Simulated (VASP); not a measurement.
LiCd3, 4 atoms in the cell. It takes space group P-6m2 (No. 187, hexagonal). The conventional cell has a = 3.096 Å, b = 3.096 Å, c = 9.707 Å, α = 90.00°, β = 90.00°, γ = 120.00°. Li (site symmetry -6m2) is surrounded by 6 Cd at 2.89 Å and 6 Li at 3.10 Å. Cd (site symmetry -6m2) has 12 Cd at 3.10 to 3.14 Å as nearest neighbours. Cd (site symmetry 3m) has 3 Li at 2.89 Å and 9 Cd at 3.10 to 3.14 Å as nearest neighbours. The cell comes from a database or a generator and needn't be the stable form of this composition.

- Program: VASP 6.6.1
- Task: single point
- Functional: PBE
- Potentials or basis: VASP PAW PBE potentials, release 64 (Li_sv, Cd)
- Cutoff: 520 eV
- k mesh: 6 × 6 × 2
- Occupations: gaussian, width 0.1 eV
- Spin: no spin polarisation
- Dipole correction: no
- Further INCAR settings: ALGO = Normal; EDIFF = 1e-06; NBANDS = 28

Potentials or basis: VASP PAW PBE potentials, release 64 (Li_sv, Cd).

Launch:

```console
$ cat potpaw_PBE.64/Li_sv/POTCAR potpaw_PBE.64/Cd/POTCAR > POTCAR
$ mpirun -np 1 vasp_std > vasp.out
```

Hardware: 1 thread of AMD EPYC 9R45 (Zen 5), with other jobs on the host.

Problem. Estimate the wall time of this run.

Solution. It took 16 s on 1 thread of AMD EPYC 9R45 (Zen 5), on a shared host, peak memory 0.16 GiB. Counts: scf iterations 12, k points 14.
